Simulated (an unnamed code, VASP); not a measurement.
# AlGaP2: VASP beside the unnamed code, part 2 of 2

Aim: how closely do two programs agree when they are given the same cell, functional and k mesh? The cell is taken from a series of runs on this material, whose earlier steps may have relaxed, scaled, displaced or heated it; both programs get it as it stands.

VASP 6.6.1 and the unnamed code.

So far: The structure; VASP: zone-centre phonons, PBEsol.

### 2. VASP: zone-centre phonons, PBEsol (continued)

Level of this step: PBEsol; plane waves and PAW (Al, Ga_d, P) (VASP).

Numbers of over 12 decimals in the logs are rounded to 6 here.

Parts of OUTCAR (step 2):

```text
NELECT = 25.6

 ion  position               nearest neighbor table
   1  0.500  0.500  0.500-   3 2.36   4 2.36   4 2.36   3 2.36
   2  0.000  0.000  0.000-   3 2.36   4 2.36   3 2.36   4 2.36
   3  0.000  0.500  0.250-   2 2.36   2 2.36   1 2.36   1 2.36
   4  0.500  0.000  0.750-   2 2.36   2 2.36   1 2.36   1 2.36

  LATTYP: Found a simple tetragonal cell.
 ALAT       =     3.8590823441
 C/A-ratio  =     1.4128612396

 Subroutine GETGRP returns: Found  8 space group operations
 (whereof  8 operations were pure point group operations)

The static configuration has the point symmetry D_2d.

 Found     84 irreducible k-points:

   k-points           NKPTS =     84   k-points in BZ     NKDIM =     84   number of bands    NBANDS=     18

   dimension x,y,z NGX =    28 NGY =   28 NGZ =   40
   dimension x,y,z NGXF=    56 NGYF=   56 NGZF=   80

   ENCUT  =  500.0 eV  36.75 Ry    6.06 a.u.   7.04  7.04  9.94*2*pi/ulx,y,z

 k-points in reciprocal lattice and weights: Automatic mesh
   0.00000000  0.00000000  0.00000000       0.002
   0.10000000  0.00000000  0.00000000       0.007
   0.20000000  0.00000000  0.00000000       0.007
   0.30000000  0.00000000  0.00000000       0.007
   0.40000000  0.00000000  0.00000000       0.007
   0.50000000  0.00000000  0.00000000       0.003
   0.10000000  0.10000000  0.00000000       0.007
   0.20000000  0.10000000  0.00000000       0.013
   0.30000000  0.10000000  0.00000000       0.013
[...]
0.50000000  0.50000000  0.50000000       0.002

 average (electrostatic) potential at core
       1 -74.9536       2 -65.0338       3 -83.2102       4 -83.2102

  Total       -3.7131496     -3.7131496     -3.7030072      0.0000000      0.0000000      0.0000000
  in kB      -73.2658148    -73.2658148    -73.0656908      0.0000000      0.0000000      0.0000000
  external PRESSURE =     -73.1991068 kB  Pullay stress =       0.0000000 kB

  energy-cutoff  :      500.00
  volume of cell :       81.20
      direct lattice vectors                 reciprocal lattice vectors
     3.859082344  0.000000000  0.000000000     0.259128961  0.000000000  0.000000000
     0.000000000  3.859082344  0.000000000     0.000000000  0.259128961  0.000000000
     0.000000000  0.000000000  5.452347864     0.000000000  0.000000000  0.183407227

 POSITION                                       TOTAL-FORCE (eV/Angst)
 -----------------------------------------------------------------------------------
      1.92954      1.92954      2.72617         0.000000      0.000000     -0.000000
      0.00000      0.00000      0.00000        -0.000000     -0.000000     -0.000000
      0.00000      1.92954      1.36133         0.000000     -0.000000     -0.117537
      1.92954      0.00000      4.09101         0.000000     -0.000000      0.117537
 -----------------------------------------------------------------------------------
    total drift:                               -0.000000     -0.000000     -0.000000

 Eigenvectors and eigenvalues of the dynamical matrix
 ----------------------------------------------------

   1 f  =   12.407529 THz    77.958802 2PiTHz  413.870611 cm-1    51.313393 meV
             X         Y         Z           dx          dy          dz
      1.929541  1.929541  2.726174     0.687082   -0.116718    0.000000
      0.000000  0.000000  0.000000    -0.051797    0.008799   -0.000000
      0.000000  1.929541  1.361333    -0.693098   -0.022020   -0.000000
      1.929541  0.000000  4.091015     0.129625    0.117740   -0.000000

   2 f  =   12.407529 THz    77.958802 2PiTHz  413.870611 cm-1    51.313393 meV
             X         Y         Z           dx          dy          dz
      1.929541  1.929541  2.726174    -0.116718   -0.687082    0.000000
      0.000000  0.000000  0.000000     0.008799    0.051797   -0.000000
      0.000000  1.929541  1.361333     0.117740   -0.129625   -0.000000
      1.929541  0.000000  4.091015    -0.022020    0.693098   -0.000000

   3 f  =   11.572227 THz    72.710445 2PiTHz  386.007936 cm-1    47.858863 meV
             X         Y         Z           dx          dy          dz
      1.929541  1.929541  2.726174    -0.000000   -0.000000   -0.813725
      0.000000  0.000000  0.000000    -0.000000    0.000000   -0.040362
      0.000000  1.929541  1.361333     0.000000   -0.000000    0.410014
      1.929541  0.000000  4.091015     0.000000    0.000000    0.410014

   4 f  =   10.207746 THz    64.137159 2PiTHz  340.493750 cm-1    42.215826 meV
             X         Y         Z           dx          dy          dz
      1.929541  1.929541  2.726174    -0.000000    0.000000    0.000000
      0.000000  0.000000  0.000000    -0.000000    0.000000   -0.000000
      0.000000  1.929541  1.361333     0.000000   -0.000000    0.707107
      1.929541  0.000000  4.091015     0.000000    0.000000   -0.707107

   5 f  =    9.527220 THz    59.861292 2PiTHz  317.793867 cm-1    39.401400 meV
             X         Y         Z           dx          dy          dz
      1.929541  1.929541  2.726174     0.021286    0.156371    0.000000
      0.000000  0.000000  0.000000     0.066999    0.492183   -0.000000
      0.000000  1.929541  1.361333    -0.005411   -0.844708   -0.000000
      1.929541  0.000000  4.091015    -0.114988   -0.039748    0.000000

   6 f  =    9.527220 THz    59.861292 2PiTHz  317.793867 cm-1    39.401400 meV
             X         Y         Z           dx          dy          dz
      1.929541  1.929541  2.726174     0.156371   -0.021286   -0.000000
      0.000000  0.000000  0.000000     0.492183   -0.066999   -0.000000
      0.000000  1.929541  1.361333    -0.039748    0.114988    0.000000
      1.929541  0.000000  4.091015    -0.844708    0.005411   -0.000000

   7 f  =    7.938408 THz    49.878490 2PiTHz  264.796795 cm-1    32.830604 meV
             X         Y         Z           dx          dy          dz
      1.929541  1.929541  2.726174    -0.000000    0.000000    0.408957
      0.000000  0.000000  0.000000     0.000000   -0.000000   -0.748654
      0.000000  1.929541  1.361333    -0.000000    0.000000    0.368965
      1.929541  0.000000  4.091015    -0.000000    0.000000    0.368965

   8 f  =    3.318285 THz    20.849398 2PiTHz  110.686065 cm-1    13.723317 meV
             X         Y         Z           dx          dy          dz
      1.929541  1.929541  2.726174     0.555462    0.104381   -0.000000
      0.000000  0.000000  0.000000    -0.547967   -0.102972    0.000000
      0.000000  1.929541  1.361333     0.546301   -0.045506    0.000000
      1.929541  0.000000  4.091015    -0.242162    0.102659    0.000000

   9 f  =    3.318285 THz    20.849398 2PiTHz  110.686065 cm-1    13.723317 meV
             X         Y         Z           dx          dy          dz
      1.929541  1.929541  2.726174    -0.104381    0.555462   -0.000000
      0.000000  0.000000  0.000000     0.102972   -0.547967    0.000000
      0.000000  1.929541  1.361333    -0.102659   -0.242162    0.000000
      1.929541  0.000000  4.091015     0.045506    0.546301    0.000000

  10 f/i=    0.000833 THz     0.005236 2PiTHz    0.027799 cm-1     0.003447 meV
             X         Y         Z           dx          dy          dz
      1.929541  1.929541  2.726174    -0.412252    0.002573   -0.000000
      0.000000  0.000000  0.000000    -0.663038    0.004139   -0.000000
      0.000000  1.929541  1.361333    -0.441760    0.002758   -0.000000
      1.929541  0.000000  4.091015    -0.441858    0.002758   -0.000000

  11 f/i=    0.000833 THz     0.005236 2PiTHz    0.027799 cm-1     0.003447 meV
             X         Y         Z           dx          dy          dz
      1.929541  1.929541  2.726174    -0.002573   -0.412252   -0.000000
      0.000000  0.000000  0.000000    -0.004139   -0.663038   -0.000000
      0.000000  1.929541  1.361333    -0.002758   -0.441858   -0.000000
      1.929541  0.000000  4.091015    -0.002758   -0.441760   -0.000000

  12 f/i=    0.012686 THz     0.079708 2PiTHz    0.423157 cm-1     0.052465 meV
             X         Y         Z           dx          dy          dz
      1.929541  1.929541  2.726174    -0.000000   -0.000000    0.413045
      0.000000  0.000000  0.000000    -0.000000   -0.000000    0.661731
      0.000000  1.929541  1.361333    -0.000000   -0.000000    0.442440
      1.929541  0.000000  4.091015    -0.000000   -0.000000    0.442440

 ELASTIC MODULI CONTR FROM IONIC RELAXATION (kBar)
 Direction    XX          YY          ZZ          XY          YZ          ZX
 --------------------------------------------------------------------------------
 XX        -437.2249    431.0826      0.2293      0.0000      0.0000     -0.0000
 YY         431.0826   -437.2249      0.2293      0.0000     -0.0000      0.0000
 ZZ           0.2293      0.2293     -0.0171      0.0000     -0.0000      0.0000
 XY           0.0000      0.0000      0.0000      0.0000      0.0000      0.0000
 YZ           0.0000     -0.0000     -0.0000      0.0000   -422.1532      0.0000
 ZX          -0.0000      0.0000      0.0000      0.0000      0.0000   -468.3851
 --------------------------------------------------------------------------------
```

The cell is charged against a uniform background.

### 3. The unnamed code: zone-centre phonons, PBEsol

The unnamed code runs on its default PAW (the set named soft_2) files.

The same cell, functional, mesh and smearing now go to the unnamed code, which takes its cutoff from its data sets.

File input.yaml:

```yaml
crystal:
  lattice:
    - [3.8590823441, 0.0, 0.0]
    - [0.0, 3.8590823441, 0.0]
    - [0.0, 0.0, 5.4523478643]
  atoms:
    - { symbol: Al, position: [0.5, 0.5, 0.5] }
    - { symbol: Ga, position: [0.0, 0.0, 0.0] }
    - { symbol: P, position: [0.0, 0.5, 0.2496783549] }
    - { symbol: P, position: [0.5, 0.0, 0.7503216451] }
total_charge: 0.4
kpoints:
  mp_grid: { grid: [10, 10, 6] }
hamiltonian:
  xc: pbesol
scf:
  occupations: { method: fermi_dirac, width: 0.1 }
  n_extra_bands: 10
output:
  eigenvalues: true
phonons:
  method: dfpt
```

Run with:

```
$ dft run input.yaml --threads 4 --pin off --max-ram 8192MiB --backend cpu --events-out ev --progress --plain --runs-dir out
```

Output:

```text
scf.n_extra_bands = 10 over 13 filled bands (N_el = 25.6): the run solves 23 bands
zone centre: on kpoints.mp_grid the ground state, and the responses unless they are solved on pairs of k-points, stand on 144 of the mesh's 600 k-points, reduced under 4 symmetry operations, with k and −k counted as one. Each operation leaves every solved displacement unchanged or reverses it
Engine: dft, aarch64-unknown-linux-gnu
Pseudopotentials: kind: paw
Pseudopotential: Al, paw, valence charge 3, recommended cutoff 420 eV (normal), Al.paw
Pseudopotential: Ga, paw, valence charge 13, recommended cutoff 420 eV (normal), Ga.paw
Pseudopotential: P, paw, valence charge 5, recommended cutoff 420 eV (normal), P.paw
Functional definition: PBEsol
  exchange = pbesol_x
  correlation = pbesol_c
Crystal: 4 atoms, lattice volume = 81.199 Å³
Basis set: ecut = 420 eV, 1611 PW (Γ), exchange–correlation on 54×54×80 points (8 copies of the dense FFT grid, shifted against one another)
Bands: 23, of which v1, the nominal top of the filled ones, is band 13 counted from 1 (12 counted from 0)
Symmetry: 8 space group operations
k-points: 144 of 600 (irreducible under 4 space group operations, time reversal used)
Non-local potential: Al, projectors of the file, l = 0: 2, l = 1: 2, l = 2: 1
Non-local potential: Ga, projectors of the file, l = 0: 2, l = 1: 2, l = 2: 3, l = 3: 1
Non-local potential: P, projectors of the file, l = 0: 2, l = 1: 2, l = 2: 2
PAW form: soft (Blöchl's): semilocal exchange-correlation on the pseudo side does not see the compensation charge
PAW frozen core: Al, regenerated for the run's functional, and the local potential with it (the file was generated under x = pbe(κ = 0.804, μ = 0.219515), c = pbe(β = 0.066725))
PAW frozen core: Ga, regenerated for the run's functional, and the local potential with it (the file was generated under x = pbe(κ = 0.804, μ = 0.219515), c = pbe(β = 0.066725))
PAW frozen core: P, regenerated for the run's functional, and the local potential with it (the file was generated under x = pbe(κ = 0.804, μ = 0.219515), c = pbe(β = 0.066725))
PAW one-centre angular grid: Al, 110 points (default); XC on 64 Gauss nodes
PAW one-centre angular grid: Ga, 590 points (default); XC on 64 Gauss nodes
PAW one-centre angular grid: P, 110 points (default); XC on 64 Gauss nodes
Initial density: superposition of atomic densities (neutral atoms scaled as one to the charged cell's electrons: chi_scale 0, normalization atom), corrected by the library's trained network
Initial wavefunctions: pseudopotential atomic-orbital guess
Functional: x = pbesol(κ = 0.804, μ = 0.123457), c = pbesol(β = 0.046)
SCF iter   1: F=—  HF=-5752.560012 eV  |F-HF|=—  |Δ(HF+E_count)|=         —  Δρ=3.69e-2  dr2=1.37e0  ethr=1.77e-3  ⟨swp⟩=7.3  Hψ=20885  notcnv=0  defer=75
preconditioner: auto → Kerker (q_TF=auto, 2.251 Å⁻¹)  [metal: Δε(μ)=0.081 eV  Ē_g=15.894 eV  σ=0.100 eV  W_gap=0.20  n_scr=14 (ndim 8)  ℏωp=20.8 eV  f_vac=0.000  D(μ)=1.24/eV (n_scr^D=6)]
SCF iter   2: F=—  HF=-5752.175257 eV  |F-HF|=—  |Δ(HF+E_count)|=   3.85e-1  Δρ=1.22e-2  dr2=2.93e-1  ethr=1.77e-3  ⟨swp⟩=2.5  Hψ=7480  notcnv=0  defer=431
SCF iter   3: F=—  HF=-5752.068637 eV  |F-HF|=—  |Δ(HF+E_count)|=   1.07e-1  Δρ=7.08e-3  dr2=8.98e-2  ethr=1.14e-3  ⟨swp⟩=2.0  Hψ=5755  notcnv=0  defer=431
SCF iter   4: F=—  HF=-5752.043234 eV  |F-HF|=—  |Δ(HF+E_count)|=   2.54e-2  Δρ=2.56e-3  dr2=5.16e-3  ethr=3.51e-4  ⟨swp⟩=2.0  Hψ=5766  notcnv=0  defer=431
SCF iter   5: F=—  HF=-5752.043584 eV  |F-HF|=—  |Δ(HF+E_count)|=   3.51e-4  Δρ=6.16e-4  dr2=2.12e-4  ethr=2.02e-5  ⟨swp⟩=2.0  Hψ=4754  notcnv=0  defer=431
SCF iter   6: F=—  HF=-5752.043671 eV  |F-HF|=—  |Δ(HF+E_count)|=   8.67e-5  Δρ=1.60e-4  dr2=4.51e-5  ethr=8.27e-7  ⟨swp⟩=2.1  Hψ=4497  notcnv=0  defer=431
SCF iter   7: F=—  HF=-5752.043684 eV  |F-HF|=—  |Δ(HF+E_count)|=   1.27e-5  Δρ=3.28e-5  dr2=1.57e-6  ethr=1.76e-7  ⟨swp⟩=2.8  Hψ=5286  notcnv=0  defer=431
SCF iter   8: F=—  HF=-5752.043682 eV  |F-HF|=—  |Δ(HF+E_count)|=   2.08e-6  Δρ=1.19e-5  dr2=2.75e-7  ethr=6.13e-9  ⟨swp⟩=3.0  Hψ=5506  notcnv=0  defer=431
SCF iter   9: F=—  HF=-5752.043682 eV  |F-HF|=—  |Δ(HF+E_count)|=   1.72e-8  Δρ=3.68e-6  dr2=2.10e-8  ethr=1.07e-9  ⟨swp⟩=2.8  Hψ=4841  notcnv=0  defer=431
SCF iter  10: F=—  HF=-5752.043682 eV  |F-HF|=—  |Δ(HF+E_count)|=   3.33e-9  Δρ=8.38e-7  dr2=8.02e-10  ethr=8.21e-11  ⟨swp⟩=2.1  Hψ=3914  notcnv=0  defer=431
SCF iter  11: F=—  HF=-5752.043682 eV  |F-HF|=—  |Δ(HF+E_count)|=  5.52e-10  Δρ=2.57e-7  dr2=5.19e-11  ethr=3.13e-12  ⟨swp⟩=2.9  Hψ=5017  notcnv=0  defer=431
SCF iter  12: F=-5752.043682 eV  HF=-5752.043682 eV  |F-HF|=1.82e-12  |Δ(HF+E_count)|=  3.00e-11  Δρ=5.19e-8  dr2=2.80e-12  ethr=1.00e-12  ⟨swp⟩=14.1  Hψ=19918  notcnv=0
SCF 1 converged in 12 iterations: F = -5752.043682 eV  dr2 = 2.80e-12
  greatest PAW one-centre occupation: 0.994 electrons in one spin orbital (limit 2), on the Ga atom at site 1 (counted from 0), in its partial waves of l = 2
DFPT response loops at Γ: preconditioner auto → Kerker (q_TF=auto, 2.251 Å⁻¹) (partly filled bands, converged f_vac=0.000); β = 1.00, the filter's whole step (`scf.mixing.beta` (0.50) is not read by the response loops under this deck's `scf.mixing.preconditioner`; to damp them name `kerker` or `kerker_dos`, under which they read `scf.mixing.beta`, and type it under 1.00, their step now; both keys bind the ground state too); Broyden in place of MSR1
SCF converged after 12 iterations
Free energy (F): -5752.043682 eV
Harris-Foulkes:  -5752.043682 eV  (|F-HF|=1.82e-12)
Internal energy: -5752.002851 eV  (E = F + TS)
E sigma→0 (E₀):  -5752.023266 eV
Entropy (-TS):   -0.040831 eV (-10.208 meV/atom)
Fermi energy:    5.409290 eV
--- Per-component energies (eV) ---
  E_band       = -66.958410
  E_kinetic    = 274.011138
  E_local      = -2584.236083  (includes V_loc(G=0)·N_el)
  E_nonlocal   = 503.955863
  E_hartree    = 1186.545267
  E_xc         = -225.836272
  E_vxc        = -203.371135  (∫ρ·V_xc dr)
  E_paw        = -3512.617036  (= ΣΔE_a)
  E_vpaw       = -430.408628  (= ΣTr[D̂ρ^β])
  E_aug_tail   = -0.000108  (compensation charges beyond the density's cutoff)
  E_ewald      = -1394.799929
  E_core_change = 0.974309  (= ΣΔE_core)
  E_smearing   = -0.040831  (= −TS)
  E_closure    = -0.000000  (closes the sum)
  E_deformation_potential = 5.112908  (in the stress; not in F)
  Σ components = -5752.043682   (vs F -5752.043682, Δ=0.00e0)
--- Band table (eV; the first three rows and the last of 144) ---
  k-point 0: bands = [... 9 lower, 3.5453, 5.8731, 5.9162, 5.9162, 7.6211, 7.7845, 8.7579, 10.1816, ... 6 higher]
  k-point 1: bands = [... 9 lower, 3.6492, 5.2070, 5.6483, 5.6483, 7.5982, 8.2508, 9.2956, 9.8704, ... 6 higher]
  k-point 2: bands = [... 9 lower, 3.9503, 4.0094, 5.0733, 5.0733, 7.8846, 8.9429, 9.1880, 10.1733, ... 6 higher]
  k-point 143: bands = [... 9 lower, 2.4619, 2.6847, 2.8337, 2.8337, 10.4161, 10.4161, 11.0487, 11.6339, ... 6 higher]
--- Phonons (Γ-DFPT): 7 representative perturbations + reference, on 144 of 600 k-points (Σ response iterations 22) ---
  k mesh reduced under 4 symmetry operations, with k and −k counted as one. Each operation leaves every solved displacement unchanged or reverses it
  ASR residual: 3.832e-5 → 0.000e0 eV/Å²; symmetrization residual: 3.809e-6 eV/Å²
  ASR residual per site (eV/Å²): 3.83e-5 3.52e-5 4.98e-6 4.98e-6
  Γ frequencies (cm⁻¹): 0.00 0.00 0.00 110.76 110.76 264.91 318.40 318.40 340.75 385.88 412.90 412.90
  non-analytic LO–TO correction: not included (Born effective charges unavailable; polar crystals: no LO–TO splitting at Γ)
```

Elapsed: 79 s, on 4 threads of Arm Neoverse N1, shared host; peak memory 0.98 GiB.

### 4. Comparison

Known differences besides the potentials themselves: the cutoff is 420 eV in the unnamed code and 500 eV in VASP; the unnamed code makes its cores anew for this functional, VASP keeps those of its PBE data sets. Total energies have different zeros and are not compared.

Both answers:

```tsv
quantity	unnamed code	VASP	difference
optical mode 1 to 2 (cm⁻¹)	110.8	110.7	+0.07 %
optical mode 3 (cm⁻¹)	264.9	264.8	+0.04 %
optical mode 4 to 5 (cm⁻¹)	318.4	317.8	+0.19 %
optical mode 6 (cm⁻¹)	340.8	340.5	+0.08 %
optical mode 7 (cm⁻¹)	385.9	386.0	-0.03 %
optical mode 8 to 9 (cm⁻¹)	412.9	413.9	-0.23 %
```

Modes are paired by rising frequency, not by their patterns, so a pair may set unlike modes beside each other; they are those without the splitting of longitudinal modes. The cell carries a charge of +0.4 e against a uniform background, so its pressure also hangs on how the neutralising background is counted, and in a defect's cell a gap may be the spacing between its levels.

### 5. Results

* r.m.s. difference of the optical zone-centre modes, each program's sorted by frequency (zone-centre phonons, PBEsol): 0.55 cm⁻¹

What this shows: The r.m.s. difference of the optical zone-centre modes, each program's sorted by frequency is 0.55 cm⁻¹ (zone-centre phonons, PBEsol). 1 further pair of this series is not shown here. Such differences can come from data sets, numerical settings and the points named under the comparisons, not from the functional's error against experiment.

[Lines on the potential files, build, host, timing and source positions are cut from VASP's logs without a mark.]

[Logs are printed without paths, hosts, clocks, repeated set-up lines and the standing remarks that a program may print on its own settings, such as how far it seeks lower states.]

[Hosts, paths, dates, database ids (printed as entryN), source tags and the programs' standing remarks are cut or masked in the printed files.]

[VASP runs that did not converge can be left out without a line of their own.]
